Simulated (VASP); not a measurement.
# SrAlGe (P1) in VASP: notebook

One crystal, SrAlGe, is run at these levels: PBEsol; tasks: single point.

Program: VASP 6.6.1. These are calculated values, not measurements. Logs are shortened: lines on timing, memory, paths and dates and some standing lists are left out, and cuts for length are marked.

## (1) Starting point

The typed cell holds 3 atoms: a = 4.297 Å, b = 4.297 Å, c = 4.779 Å, α = 90.00°, β = 90.00°, γ = 120.00°.

The cell comes from a database or a generator and needn't be the stable form of this composition.

## (2) Single point, PBEsol

Contents of INCAR:

```
SYSTEM = SrAlGe
  PREC = Accurate
  ENCUT = 520
  EDIFF = 1E-6
  ISMEAR = 1
  SIGMA = 0.1
  LREAL = .FALSE.
  LASPH = .TRUE.
  NELM = 100
  ALGO = Normal
  ISIF = 2
  LWAVE = .FALSE.
  LCHARG = .TRUE.
  GGA = PS
  LELF = .TRUE.
  LVHAR = .TRUE.
  NBANDS = 20
```

Contents of KPOINTS:

```
regular mesh
0
G
  5 5 4
  0 0 0
```

Contents of POSCAR:

```
SrAlGe
1.0
    4.2965190000      0.0000000000      0.0000000000
   -2.1482600000      3.7208950000      0.0000000000
    0.0000000000      0.0000000000      4.7790220000
Sr Al Ge
1 1 1
Direct
    0.0229803998      0.0044917091      0.0003803595
    0.6522954901      0.3262405332      0.4955564408
    0.3177554644      0.6604657509      0.4996386014
```

Potentials or basis: VASP PAW PBE potentials, release 64 (Sr_sv, Al, Ge_d).

Started as:

```console
$ cat potpaw_PBE.64/Sr_sv/POTCAR potpaw_PBE.64/Al/POTCAR potpaw_PBE.64/Ge_d/POTCAR > POTCAR
$ mpirun -np 1 vasp_std > vasp.out
```

OUTCAR:

```text
SYSTEM = SrAlGe
   PREC = Accurate
   ENCUT = 520
   EDIFF = 1E-6
   ISMEAR = 1
   LREAL = .FALSE.
   LASPH = .TRUE.
   NELM = 100
   ISIF = 2
   GGA = PS

 ion  position               nearest neighbor table
   1  0.023  0.004  0.000-   2 3.33   2 3.36   3 3.37   3 3.37   3 3.42   3 3.42   2 3.46   2 3.49
                             2 3.50   2 3.53   3 3.55   3 3.55
   2  0.652  0.326  0.496-   3 2.48   3 2.48   3 2.49   1 3.33   1 3.36   1 3.46   1 3.49   1 3.50
                             1 3.53
   3  0.318  0.660  0.500-   2 2.48   2 2.48   2 2.49   1 3.37   1 3.37   1 3.42   1 3.42   1 3.55
                             1 3.55

  LATTYP: Found a hexagonal cell.
 ALAT       =     4.2965190000
 C/A-ratio  =     1.1123009115

  Lattice vectors:

 A1 = (   4.2965190000,   0.0000000000,   0.0000000000)
 A2 = (  -2.1482600000,   3.7208950000,   0.0000000000)
 A3 = (   0.0000000000,   0.0000000000,   4.7790220000)

Analysis of symmetry for initial positions (statically):
=====================================================================
 Subroutine PRICEL returns:
 Original cell was already a primitive cell.

 Routine SETGRP: Setting up the symmetry group for a
 hexagonal supercell.

 Subroutine GETGRP returns: Found  1 space group operations
 (whereof  1 operations were pure point group operations)
 out of a pool of 24 trial point group operations.

The static configuration has the point symmetry C_1 .

Analysis of symmetry for dynamics (positions and initial velocities):
=====================================================================
 Subroutine PRICEL returns:
 Original cell was already a primitive cell.

 Routine SETGRP: Setting up the symmetry group for a
 hexagonal supercell.

 Subroutine GETGRP returns: Found  1 space group operations
 (whereof  1 operations were pure point group operations)
 out of a pool of 24 trial point group operations.

The dynamic configuration has the point symmetry C_1 .

 Subroutine INISYM returns: Found  1 space group operations
 (whereof  1 operations are pure point group operations),
 and found     1 'primitive' translations

----------------------------------------------------------------------------------------

                                     Primitive cell

  volume of cell :      76.4017

  direct lattice vectors                    reciprocal lattice vectors
     4.296519000  0.000000000  0.000000000     0.232746556  0.134376304  0.000000000
    -2.148260000  3.720895000  0.000000000     0.000000000  0.268752545  0.000000000
     0.000000000  0.000000000  4.779022000     0.000000000  0.000000000  0.209247834

  length of vectors
     4.296519000  4.296519595  4.779022000     0.268752582  0.268752545  0.209247834

  position of ions in fractional coordinates (direct lattice)
[... 81 lines left out ...]
   EDIFF  = 0.1E-05   stopping-criterion for ELM
   LREAL  =      F    real-space projection
   EDIFFG = 0.1E-04   stopping-criterion for IOM
   NSW    =      0    number of steps for IOM
   IBRION =     -1    ionic relax: 0-MD 1-quasi-New 2-CG
   NFREE  =      0    steps in history (QN), initial steepest desc. (CG)
   ISIF   =      2    stress and relaxation
   ISYM   =      2    0-nonsym 1-usesym 2-fastsym
   POTIM  = 0.5000    time-step for ionic-motion
   TEBEG  =    0.0;   TEEND  =   0.0 temperature during run
   PSTRESS=    0.0 pullay stress
   NELECT =      27.0000    total number of electrons
   NUPDOWN=      -1.0000    fix difference up-down
   EMIN   =  10.00;   EMAX   =-10.00  energy-range for DOS
   EFERMI =   0.00;   METHOD = LEGACY
   ISMEAR =     1;   SIGMA  =   0.10  broadening in eV -4-tet -1-fermi 0-gaus
   EFERMI_NEDOS =   21; number of points for ismear=-14 and -15
   IALGO  =     38    algorithm
   IMIX   =      4    mixing-type and parameters
     AMIX     =   0.40;   BMIX     =  1.00
     AMIX_MAG =   1.60;   BMIX_MAG =  1.00
  volume/ion in A,a.u.               =      25.47       171.86
  Fermi-wavevector in a.u.,A,eV,Ry     =   1.157431  2.187227 18.226990  1.339646
  Thomas-Fermi vector in A             =   2.294042
   LORBIT       =      0    0 simple, 1 ext, 2 COOP (PROOUT), +10 PAW based schemes
   GGA     = PS    functional components
   LHFCALC =     F    Hartree Fock is set to
   AEXX    =    0.0000 exact exchange contribution
   IVDW    =     0    specifies the selected vdW correction
   LEPSILON=     F    determine dielectric tensor
   LRPA    =     F    only Hartree local field effects (RPA)
 non-spin polarized calculation
 Methfessel and Paxton  Order N= 1 SIGMA  =   0.10
  energy-cutoff  :      520.00
  volume of cell :       76.40
 maximum number of plane-waves:      2082
   NGX = 15   NGY = 15   NGZ = 17

 number of electron      26.9999996 magnetization

 Free energy of the ion-electron system (eV)
  ---------------------------------------------------
  ext. energy  EPLUGINS =         0.00000000
  ---------------------------------------------------
  free energy    TOTEN  =       -12.31590432 eV

  energy without entropy =      -12.31617878  energy(sigma->0) =      -12.31599581

 E-fermi :   4.2731     XC(G=0):  -9.5166

 val. band max:        4.1811121840   @ k =  -0.2000   0.4000   0.5000
 cond. band min:       4.2908808463   @ k =  -0.2000   0.2000   0.0000
 fundamental gap:      0.1097686623
 Fermi energy:         4.2731180381

 k-point     1 :       0.0000    0.0000    0.0000
  band No.  band energies     occupation
      1     -31.0446      2.00000
      2     -19.8972      2.00000
      3     -19.8970      2.00000
      4     -19.8739      2.00000
      5     -19.8657      2.00000
      6     -19.8644      2.00000
[... 541 lines left out ...]
     19       9.6002      0.00000
     20      10.1209      0.00000

 [... further k-points ...]
[... 5 lines left out ...]
  --------------------------------------------------------------------------------------
  -------------------------------------------------------------------------------------
  Total       -0.2422243     -0.3645046     -0.8430072      0.2890916      0.0082858      0.0248090
  in kB       -5.0795489     -7.6438186    -17.6782256      6.0623755      0.1737573      0.5202549
  external PRESSURE =     -10.1338644 kB  Pullay stress =       0.0000000 kB

 VOLUME and BASIS-vectors are now :
 -----------------------------------------------------------------------------
  energy-cutoff  :      520.00
  volume of cell :       76.40
      direct lattice vectors                 reciprocal lattice vectors
     4.296519000  0.000000000  0.000000000     0.232746556  0.134376304  0.000000000
    -2.148260000  3.720895000  0.000000000     0.000000000  0.268752545  0.000000000
     0.000000000  0.000000000  4.779022000     0.000000000  0.000000000  0.209247834

 POSITION                                       TOTAL-FORCE (eV/Angst)
 -----------------------------------------------------------------------------------
      0.08909      0.01671      0.00182        -0.380015     -0.119652     -0.048444
      2.10175      1.21391      2.36828         0.163476      0.109924      0.038207
     -0.05361      2.45752      2.38778         0.216539      0.009728      0.010236
 -----------------------------------------------------------------------------------
    total drift:                                0.000429      0.000406     -0.000182

  FREE ENERGIE OF THE ION-ELECTRON SYSTEM (eV)
  ---------------------------------------------------
  free  energy   TOTEN  =       -12.3159043215 eV

  energy  without entropy=      -12.3161787798  energy(sigma->0) =      -12.31599581
```

OSZICAR:

```text
N       E                     dE             d eps       ncg     rms          rms(c)
DAV:   1     0.197880778892E+03    0.19788E+03   -0.13095E+04  2356   0.225E+03
DAV:   2     0.120993543480E+02   -0.18578E+03   -0.17943E+03  2092   0.587E+02
DAV:   3    -0.114067399974E+02   -0.23506E+02   -0.23297E+02  2448   0.123E+02
DAV:   4    -0.124756430902E+02   -0.10689E+01   -0.10666E+01  2920   0.255E+01
DAV:   5    -0.125226757425E+02   -0.47033E-01   -0.47023E-01  2992   0.486E+00    0.166E+01
DAV:   6    -0.123644287819E+02    0.15825E+00   -0.20889E-01  2892   0.252E+00    0.986E+00
DAV:   7    -0.123175986036E+02    0.46830E-01   -0.22431E-01  2768   0.354E+00    0.654E-01
DAV:   8    -0.123158201907E+02    0.17784E-02   -0.32148E-02  2836   0.819E-01    0.309E-01
DAV:   9    -0.123159019993E+02   -0.81809E-04   -0.13683E-03  2816   0.277E-01    0.149E-01
DAV:  10    -0.123159038122E+02   -0.18128E-05   -0.12031E-04  2788   0.129E-01    0.435E-02
DAV:  11    -0.123159045526E+02   -0.74041E-06   -0.18637E-05  3256   0.412E-02    0.130E-02
DAV:  12    -0.123159043215E+02    0.23107E-06   -0.15633E-06  1836   0.860E-03
   1 F= -.12315904E+02 E0= -.12315996E+02  d E =0.274458E-03
```

Run time: 26 s. Hardware: 1 thread of Intel Xeon 6975P-C (Granite Rapids), shared host; peak memory 0.24 GiB.

What came out:

```yaml
Free_energy: -12.3159 eV
Pressure: -1.0 GPa
Largest_force: 0.401 eV/Å
Band_gap_on_the_k_mesh: none (metal or under the smearing width)
```

Forces on the atoms (eV/Å):
```
Sr  -0.380 -0.120 -0.048
Al   0.163  0.110  0.038
Ge   0.217  0.010  0.010
```

Stress tensor (GPa, compression positive):
```
-0.51  0.61  0.05
 0.61 -0.76  0.02
 0.05  0.02 -1.77
```

Levels at points of the mesh, in eV from the Fermi level:
```csv
k point,band 9,band 10,band 11,band 12,band 13,band 14,band 15,band 16,band 17,band 18
"(0.00, 0.00, 0.00)",-17.29,-10.20,-1.64,-1.24,-1.20,-0.60,0.57,2.63,2.86,4.15
"(0.00, 0.00, 0.50)",-17.28,-9.69,-4.12,-0.94,-0.83,0.77,1.46,1.66,2.59,2.65
```

Caveat: the PAW data sets were made with another functional, which shifts forces and pressure a little.

## (3) Single point, PBEsol

Contents of INCAR:

```
PREC     = Accurate       # precision mode
ENCUT    = 520            # plane-wave cutoff, eV
EDIFF    = 1E-6           # SCF threshold, eV
ISMEAR   = 1              # smearing method
SIGMA    = 0.1            # smearing width, eV
LREAL    = False          # projectors in reciprocal space
LASPH    = True           # aspherical terms in the spheres
NELM     = 80             # most SCF steps
ALGO     = Normal         # electronic algorithm
ISIF     = 2              # what is computed and relaxed
LWAVE    = False          # write WAVECAR
LCHARG   = False          # write CHGCAR
GGA      = PS             # functional
NBANDS   = 20             # bands
```

Contents of KPOINTS:

```
regular mesh
0
Gamma
  5 5 4
```

Contents of POSCAR:

```
SrAlGe
1.0
    4.2965190000      0.0000000000      0.0000000000
   -2.1482600000      3.7208950000      0.0000000000
    0.0000000000      0.0000000000      4.7790220000
Sr Al Ge
1 1 1
Direct
    0.0201657643      0.0035728512      0.0001054452
    0.6551463326      0.3265316941      0.4957679159
    0.3177193013      0.6610934596      0.4997020611
```

Potentials or basis: VASP PAW PBE potentials, release 64 (Sr_sv, Al, Ge_d).

Started as:

```console
$ cat potpaw_PBE.64/Sr_sv/POTCAR potpaw_PBE.64/Al/POTCAR potpaw_PBE.64/Ge_d/POTCAR > POTCAR
$ mpirun -np 1 vasp_std > vasp.out
```

It took 26 s on 1 thread of Intel Xeon 6975P-C (Granite Rapids), shared host; peak memory 0.24 GiB.

The run converged. Its results:

```
Free energy            : -12.3208 eV
Pressure               : -1.0 GPa
Largest force          : 0.352 eV/Å
Band gap on the k mesh : none (metal or under the smearing width)
```

Forces on the atoms (eV/Å):
```
Sr  -0.335 -0.102 -0.041
Al   0.021  0.104  0.034
Ge   0.314 -0.002  0.008
```

Stress tensor (GPa, compression positive):
```
-0.55  0.73  0.04
 0.73 -0.73  0.01
 0.04  0.01 -1.83
```

Levels at points of the mesh, in eV from the Fermi level:
```
           k point  band 10  band 11  band 12  band 13  band 14  band 15  band 16  band 17
(0.00, 0.00, 0.00)   -10.20    -1.64    -1.27    -1.18    -0.60     0.58     2.61     2.88
(0.00, 0.00, 0.50)    -9.69    -4.13    -0.92    -0.85     0.77     1.48     1.63     2.59
```

Caveat: the PAW data sets were made with another functional, which shifts forces and pressure a little.

## (4) Single point, PBEsol

Contents of INCAR:

```
PREC = Accurate
ENCUT = 520
EDIFF = 1E-6
ISMEAR = 1
SIGMA = 0.1
LREAL = False
LASPH = True
NELM = 100
ALGO = Normal
ISIF = 2
LWAVE = False
LCHARG = False
GGA = PS
NBANDS = 20
```

Contents of KPOINTS:

```
Automatic mesh
0
Gamma
  5 5 4
```

Contents of POSCAR:

```
SrAlGe
1.0
    4.2965190000      0.0000000000      0.0000000000
   -2.1482600000      3.7208950000      0.0000000000
    0.0000000000      0.0000000000      4.7790220000
Sr Al Ge
1 1 1
Direct
    0.0129053630      0.0012817350     -0.0005915798
    0.6603971113      0.3277173238      0.4963166375
    0.3197290564      0.6621989807      0.4998504170
```

Started as:

```console
$ cat potpaw_PBE.64/Sr_sv/POTCAR potpaw_PBE.64/Al/POTCAR potpaw_PBE.64/Ge_d/POTCAR > POTCAR
$ mpirun -np 1 vasp_std > vasp.out
```

Wall time 26 s (1 thread of Intel Xeon 6975P-C (Granite Rapids), shared host); peak memory 0.24 GiB.

It converged, with:

* Free energy: -12.3301 eV
* Pressure: -1.1 GPa
* Largest force: 0.391 eV/Å
* Band gap on the k mesh: none (metal or under the smearing width)

Forces on the atoms (eV/Å):
```
Sr  -0.222 -0.063 -0.024
Al  -0.168  0.067  0.022
Ge   0.391 -0.003  0.002
```

Stress tensor (GPa, compression positive):
```
-0.60  0.78  0.02
 0.78 -0.70  0.00
 0.02  0.00 -1.96
```

Levels at points of the mesh, in eV from the Fermi level:
```
           k point  band 10  band 11  band 12  band 13  band 14  band 15  band 16  band 17
(0.00, 0.00, 0.00)   -10.21    -1.65    -1.31    -1.16    -0.60     0.58     2.60     2.88
(0.00, 0.00, 0.50)    -9.70    -4.13    -0.93    -0.85     0.77     1.51     1.56     2.61
```

Caveat: the PAW data sets were made with another functional, which shifts forces and pressure a little.
